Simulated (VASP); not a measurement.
# ZrPbO3 (Pm-3m) in VASP: single point with PBEsol

Aim: the single point of ZrPbO3 with PBEsol.

Program: VASP 6.6.1. These are calculated values, not measurements. Logs are shortened: lines on timing, memory, paths and dates and some standing lists are left out, and cuts for length are marked.

### Step 1. The cell of the first run

Symmetry: Pm-3m, No. 221, cubic system. The conventional cell has a = 4.141 Å, b = 4.141 Å, c = 4.141 Å, α = 90.00°, β = 90.00°, γ = 90.00°. Within 2.7 Å of Zr (site symmetry m-3m) lie 6 O at 2.07 Å. Within 3.9 Å of Pb (site symmetry m-3m) lie 12 O at 2.93 Å and 8 Zr at 3.59 Å. O (site symmetry 4/mmm) has 2 Zr at 2.07 Å within 2.7 Å.

### Step 2. Single point, PBEsol

Input file INCAR:

```
PREC     = Accurate       # precision mode
ENCUT    = 600            # plane-wave cutoff, eV
EDIFF    = 1E-6           # SCF threshold, eV
ISMEAR   = 0              # smearing method
SIGMA    = 0.02           # smearing width, eV
LREAL    = F              # projectors in reciprocal space
LASPH    = T              # aspherical terms in the spheres
NELM     = 120            # most SCF steps
ALGO     = Normal         # electronic algorithm
ISIF     = 2              # what is computed and relaxed
LWAVE    = F              # write WAVECAR
LCHARG   = F              # write CHGCAR
GGA      = PS             # functional
NBANDS   = 30             # bands
GGA_COMPAT= F
```

Input file KPOINTS:

```
Automatic mesh
0
Gamma
  10 10 10
```

Input file POSCAR:

```
ZrPbO3
1.0
    4.1411716773      0.0000000000      0.0000000000
    0.0000000000      4.1411716773      0.0000000000
    0.0000000000      0.0000000000      4.1411716773
Zr Pb O
1 1 3
Direct
    0.0000000000      0.0000000000      0.0000000000
    0.5000000000      0.5000000000      0.5000000000
    0.5000000000      0.0000000000      0.0000000000
    0.0000000000      0.0000000000      0.5000000000
    0.0000000000      0.5000000000      0.0000000000
```

Potentials or basis: VASP PAW PBE potentials, release 64 (Zr_sv, Pb_d, O).

On the command line:

```
cat potpaw_PBE.64/Zr_sv/POTCAR potpaw_PBE.64/Pb_d/POTCAR potpaw_PBE.64/O/POTCAR > POTCAR
mpirun -np 1 vasp_std > vasp.out
```

OUTCAR:

```text
PREC = Accurate
   ENCUT = 600
   EDIFF = 1E-6
   ISMEAR = 0
   LREAL = F
   LASPH = T
   NELM = 120
   ISIF = 2
   GGA = PS

 ion  position               nearest neighbor table
   1  0.000  0.000  0.000-   3 2.07   4 2.07   5 2.07   4 2.07   5 2.07   3 2.07   2 3.59   2 3.59
                             2 3.59   2 3.59   2 3.59   2 3.59   2 3.59   2 3.59
   2  0.500  0.500  0.500-   3 2.93   4 2.93   5 2.93   3 2.93   5 2.93   3 2.93   4 2.93   3 2.93
                             4 2.93   5 2.93   5 2.93   4 2.93   1 3.59   1 3.59   1 3.59   1 3.59
   3  0.500  0.000  0.000-   1 2.07   1 2.07   2 2.93   2 2.93   2 2.93   2 2.93
   4  0.000  0.000  0.500-   1 2.07   1 2.07   2 2.93   2 2.93   2 2.93   2 2.93
   5  0.000  0.500  0.000-   1 2.07   1 2.07   2 2.93   2 2.93   2 2.93   2 2.93

  LATTYP: Found a simple cubic cell.
 ALAT       =     4.1411716773

  Lattice vectors:

 A1 = (   4.1411716773,   0.0000000000,   0.0000000000)
 A2 = (   0.0000000000,   4.1411716773,   0.0000000000)
 A3 = (   0.0000000000,   0.0000000000,   4.1411716773)

Analysis of symmetry for initial positions (statically):
=====================================================================
 Subroutine PRICEL returns:
 Original cell was already a primitive cell.

 Routine SETGRP: Setting up the symmetry group for a
 simple cubic supercell.

 Subroutine GETGRP returns: Found 48 space group operations
 (whereof 48 operations were pure point group operations)
 out of a pool of 48 trial point group operations.

The static configuration has the point symmetry O_h .

Analysis of symmetry for dynamics (positions and initial velocities):
=====================================================================
 Subroutine PRICEL returns:
 Original cell was already a primitive cell.

 Routine SETGRP: Setting up the symmetry group for a
 simple cubic supercell.

 Subroutine GETGRP returns: Found 48 space group operations
 (whereof 48 operations were pure point group operations)
 out of a pool of 48 trial point group operations.

The dynamic configuration has the point symmetry O_h .

 Subroutine INISYM returns: Found 48 space group operations
 (whereof 48 operations are pure point group operations),
 and found     1 'primitive' translations

----------------------------------------------------------------------------------------

                                     Primitive cell

  volume of cell :      71.0182

  direct lattice vectors                    reciprocal lattice vectors
     4.141171677  0.000000000  0.000000000     0.241477552  0.000000000  0.000000000
     0.000000000  4.141171677  0.000000000     0.000000000  0.241477552  0.000000000
     0.000000000  0.000000000  4.141171677     0.000000000  0.000000000  0.241477552

  length of vectors
     4.141171677  4.141171677  4.141171677     0.241477552  0.241477552  0.241477552

  position of ions in fractional coordinates (direct lattice)
     0.000000000  0.000000000  0.000000000
     0.500000000  0.500000000  0.500000000
     0.500000000  0.000000000  0.000000000
     0.000000000  0.000000000  0.500000000
     0.000000000  0.500000000  0.000000000

  ion indices of the primitive-cell ions
   primitive index   ion index
                 1           1
                 2           2
                 3           3
                 4           4
                 5           5

----------------------------------------------------------------------------------------

 KPOINTS: Automatic mesh

Automatic generation of k-mesh.
 Grid dimensions read from file:
 generate k-points for:   10   10   10

 Generating k-lattice:

  Cartesian coordinates                     Fractional coordinates (reciprocal lattice)
     0.024147755  0.000000000  0.000000000     0.100000000  0.000000000  0.000000000
     0.000000000  0.024147755  0.000000000     0.000000000  0.100000000  0.000000000
     0.000000000  0.000000000  0.024147755     0.000000000  0.000000000  0.100000000

  Length of vectors
     0.024147755  0.024147755  0.024147755

  Shift w.r.t. Gamma in fractional coordinates (k-lattice)
     0.000000000  0.000000000  0.000000000

 Subroutine IBZKPT returns following result:
 ===========================================

 Found     56 irreducible k-points:

 Following reciprocal coordinates:
            Coordinates               Weight
  0.000000  0.000000  0.000000      1.000000
  0.100000  0.000000  0.000000      6.000000
  0.200000  0.000000  0.000000      6.000000
  0.300000  0.000000  0.000000      6.000000
  0.400000  0.000000  0.000000      6.000000
  0.500000  0.000000  0.000000      3.000000
[... 16 lines left out ...]
  0.200000  0.100000  0.100000     24.000000
  0.300000  0.100000  0.100000     24.000000
 [... further k-points ...]
   k-points           NKPTS =     56   k-points in BZ     NKDIM =     56   number of bands    NBANDS=     30
   number of dos      NEDOS =    301   number of ions     NIONS =      5
   total plane-waves  NPLWV =  46656
   dimension x,y,z NGX =    36 NGY =   36 NGZ =   36
   dimension x,y,z NGXF=    72 NGYF=   72 NGZF=   72
   ions per type =               1   1   3
   NGX,Y,Z   is equivalent  to a cutoff of  14.45, 14.45, 14.45 a.u.
   NGXF,Y,Z  is equivalent  to a cutoff of  28.90, 28.90, 28.90 a.u.
 SYSTEM =  unknown system
   PREC   = accura    normal or accurate (medium, high low for compatibility)
   ISTART =      0    job   : 0-new  1-cont  2-samecut
   ICHARG =      2    charge: 1-file 2-atom 10-const
   ISPIN  =      1    spin polarized calculation?
   LNONCOLLINEAR =      F non collinear calculations
   LSORBIT =      F    spin-orbit coupling
   LASPH  =      T    aspherical Exc in radial PAW
   ENCUT  =  600.0 eV  44.10 Ry    6.64 a.u.   8.27  8.27  8.27*2*pi/ulx,y,z
   NELM   =    120;   NELMIN=  2; NELMDL= -5     # of ELM steps
   EDIFF  = 0.1E-05   stopping-criterion for ELM
   LREAL  =      F    real-space projection
   EDIFFG = 0.1E-04   stopping-criterion for IOM
   NSW    =      0    number of steps for IOM
   IBRION =     -1    ionic relax: 0-MD 1-quasi-New 2-CG
   NFREE  =      0    steps in history (QN), initial steepest desc. (CG)
   ISIF   =      2    stress and relaxation
   ISYM   =      2    0-nonsym 1-usesym 2-fastsym
   POTIM  = 0.5000    time-step for ionic-motion
   TEBEG  =    0.0;   TEEND  =   0.0 temperature during run
   PSTRESS=    0.0 pullay stress
   NELECT =      44.0000    total number of electrons
   NUPDOWN=      -1.0000    fix difference up-down
   EMIN   =  10.00;   EMAX   =-10.00  energy-range for DOS
   EFERMI =   0.00;   METHOD = LEGACY
   ISMEAR =     0;   SIGMA  =   0.02  broadening in eV -4-tet -1-fermi 0-gaus
   EFERMI_NEDOS =   21; number of points for ismear=-14 and -15
   IALGO  =     38    algorithm
   IMIX   =      4    mixing-type and parameters
     AMIX     =   0.40;   BMIX     =  1.00
     AMIX_MAG =   1.60;   BMIX_MAG =  1.00
  volume/ion in A,a.u.               =      14.20        95.85
  Fermi-wavevector in a.u.,A,eV,Ry     =   1.395626  2.637351 26.501059  1.947773
  Thomas-Fermi vector in A             =   2.519060
   LORBIT       =      0    0 simple, 1 ext, 2 COOP (PROOUT), +10 PAW based schemes
   GGA     = PS    functional components
   LHFCALC =     F    Hartree Fock is set to
   AEXX    =    0.0000 exact exchange contribution
   IVDW    =     0    specifies the selected vdW correction
   LEPSILON=     F    determine dielectric tensor
   LRPA    =     F    only Hartree local field effects (RPA)
 non-spin polarized calculation
 Gauss-broadening in eV      SIGMA  =   0.02
  energy-cutoff  :      600.00
  volume of cell :       71.02
 maximum number of plane-waves:      2393
 NGX is ok and might be reduce to    36
   NGX = 17   NGY = 17   NGZ = 17

 number of electron      43.9999992 magnetization

 Free energy of the ion-electron system (eV)
  ---------------------------------------------------
  ext. energy  EPLUGINS =         0.00000000
  ---------------------------------------------------
  free energy    TOTEN  =       -41.10181110 eV

  energy without entropy =      -41.10181110  energy(sigma->0) =      -41.10181110

 E-fermi :   5.6509     XC(G=0): -11.2802

 val. band max:        5.4031943266   @ k =   0.5000   0.5000   0.0000
 cond. band min:       7.7335018494   @ k =   0.5000   0.0000   0.0000
 fundamental gap:      2.3303075228
 Fermi energy:         5.6509190896

 k-point     1 :       0.0000    0.0000    0.0000
  band No.  band energies     occupation
      1     -41.3394      2.00000
      2     -19.5828      2.00000
      3     -19.5828      2.00000
      4     -19.5828      2.00000
      5     -11.3342      2.00000
      6     -10.9184      2.00000
[... 22 lines left out ...]
     29      13.0624      0.00000
     30      13.0624      0.00000

 k-point     2 :       0.1000    0.0000    0.0000
  band No.  band energies     occupation
      1     -41.3390      2.00000
      2     -19.6133      2.00000
      3     -19.5821      2.00000
      4     -19.5821      2.00000
      5     -11.2860      2.00000
      6     -10.9035      2.00000
[... 22 lines left out ...]
     29      13.0813      0.00000
     30      13.4507      0.00000

 k-point     3 :       0.2000    0.0000    0.0000
  band No.  band energies     occupation
      1     -41.3379      2.00000
      2     -19.6912      2.00000
      3     -19.5803      2.00000
      4     -19.5803      2.00000
      5     -11.1915      2.00000
      6     -10.8615      2.00000
[... 22 lines left out ...]
     29      13.1228      0.00000
     30      14.2748      0.00000

 k-point     4 :       0.3000    0.0000    0.0000
  band No.  band energies     occupation
      1     -41.3366      2.00000
      2     -19.7836      2.00000
      3     -19.5781      2.00000
      4     -19.5781      2.00000
      5     -11.1117      2.00000
      6     -10.8011      2.00000
[... 616 lines left out ...]
     29      13.6499      0.00000
     30      13.6499      0.00000

 k-point    23 :       0.2000    0.1000    0.1000
  band No.  band energies     occupation
      1     -41.3371      2.00000
      2     -19.6895      2.00000
      3     -19.6104      2.00000
      4     -19.6094      2.00000
      5     -11.0789      2.00000
      6     -10.7816      2.00000
[... 22 lines left out ...]
     29      13.6659      0.00000
     30      14.4736      0.00000

 k-point    24 :       0.3000    0.1000    0.1000
  band No.  band energies     occupation
      1     -41.3359      2.00000
      2     -19.7817      2.00000
      3     -19.6079      2.00000
      4     -19.6071      2.00000
      5     -11.0075      2.00000
      6     -10.7315      2.00000
[... 22 lines left out ...]
     29      13.6836      0.00000
     30      15.3003      0.00000

 [... further k-points ...]

------------------------ aborting loop because EDIFF is reached ----------------------------------------

  FORCE on cell =-STRESS in cart. coord.  units (eV):
  Direction    XX          YY          ZZ          XY          YZ          ZX
  --------------------------------------------------------------------------------------
  -------------------------------------------------------------------------------------
  Total        0.0502597      0.0502597      0.0502597     -0.0000000      0.0000000     -0.0000000
  in kB        1.1338624      1.1338624      1.1338624     -0.0000000      0.0000000     -0.0000000
  external PRESSURE =       1.1338624 kB  Pullay stress =       0.0000000 kB

 VOLUME and BASIS-vectors are now :
 -----------------------------------------------------------------------------
  energy-cutoff  :      600.00
  volume of cell :       71.02
      direct lattice vectors                 reciprocal lattice vectors
     4.141171677  0.000000000  0.000000000     0.241477552  0.000000000  0.000000000
     0.000000000  4.141171677  0.000000000     0.000000000  0.241477552  0.000000000
     0.000000000  0.000000000  4.141171677     0.000000000  0.000000000  0.241477552

 POSITION                                       TOTAL-FORCE (eV/Angst)
 -----------------------------------------------------------------------------------
      0.00000      0.00000      0.00000         0.000000      0.000000      0.000000
      2.07059      2.07059      2.07059         0.000000      0.000000      0.000000
      2.07059      0.00000      0.00000         0.000000      0.000000      0.000000
      0.00000      0.00000      2.07059         0.000000      0.000000      0.000000
      0.00000      2.07059      0.00000         0.000000      0.000000      0.000000
 -----------------------------------------------------------------------------------
    total drift:                                0.000000      0.000000     -0.000000

  FREE ENERGIE OF THE ION-ELECTRON SYSTEM (eV)
  ---------------------------------------------------
  free  energy   TOTEN  =       -41.1018110992 eV

  energy  without entropy=      -41.1018110992  energy(sigma->0) =      -41.10181110
```

It took 3.5 min on 1 thread of AMD EPYC 7R43 (Zen 3), shared host; peak memory 0.26 GiB.

Results:

- Free energy: -41.1018 eV
- Pressure: 0.1 GPa
- Band gap on the k mesh: 2.33 eV (least direct gap 2.36 eV)

Levels at points of the mesh, in eV from the valence-band top:
```
           k point  band 20  band 21  band 22  band 23  band 24  band 25
(0.00, 0.00, 0.00)    -0.39    -0.39    -0.39     3.69     3.69     3.69
(0.50, 0.00, 0.00)    -0.43    -0.43    -0.03     2.33     3.73     5.10
(0.50, 0.50, 0.00)    -1.60    -0.76     0.00     4.30     4.44     4.44
(0.50, 0.50, 0.50)    -0.03    -0.03    -0.03     5.68     5.68     5.68
```

Caveat: the PAW data sets were made with another functional, which shifts forces and pressure a little; spin-orbit coupling is left out, which moves the levels of the heavy elements. A k mesh can miss the band edges.
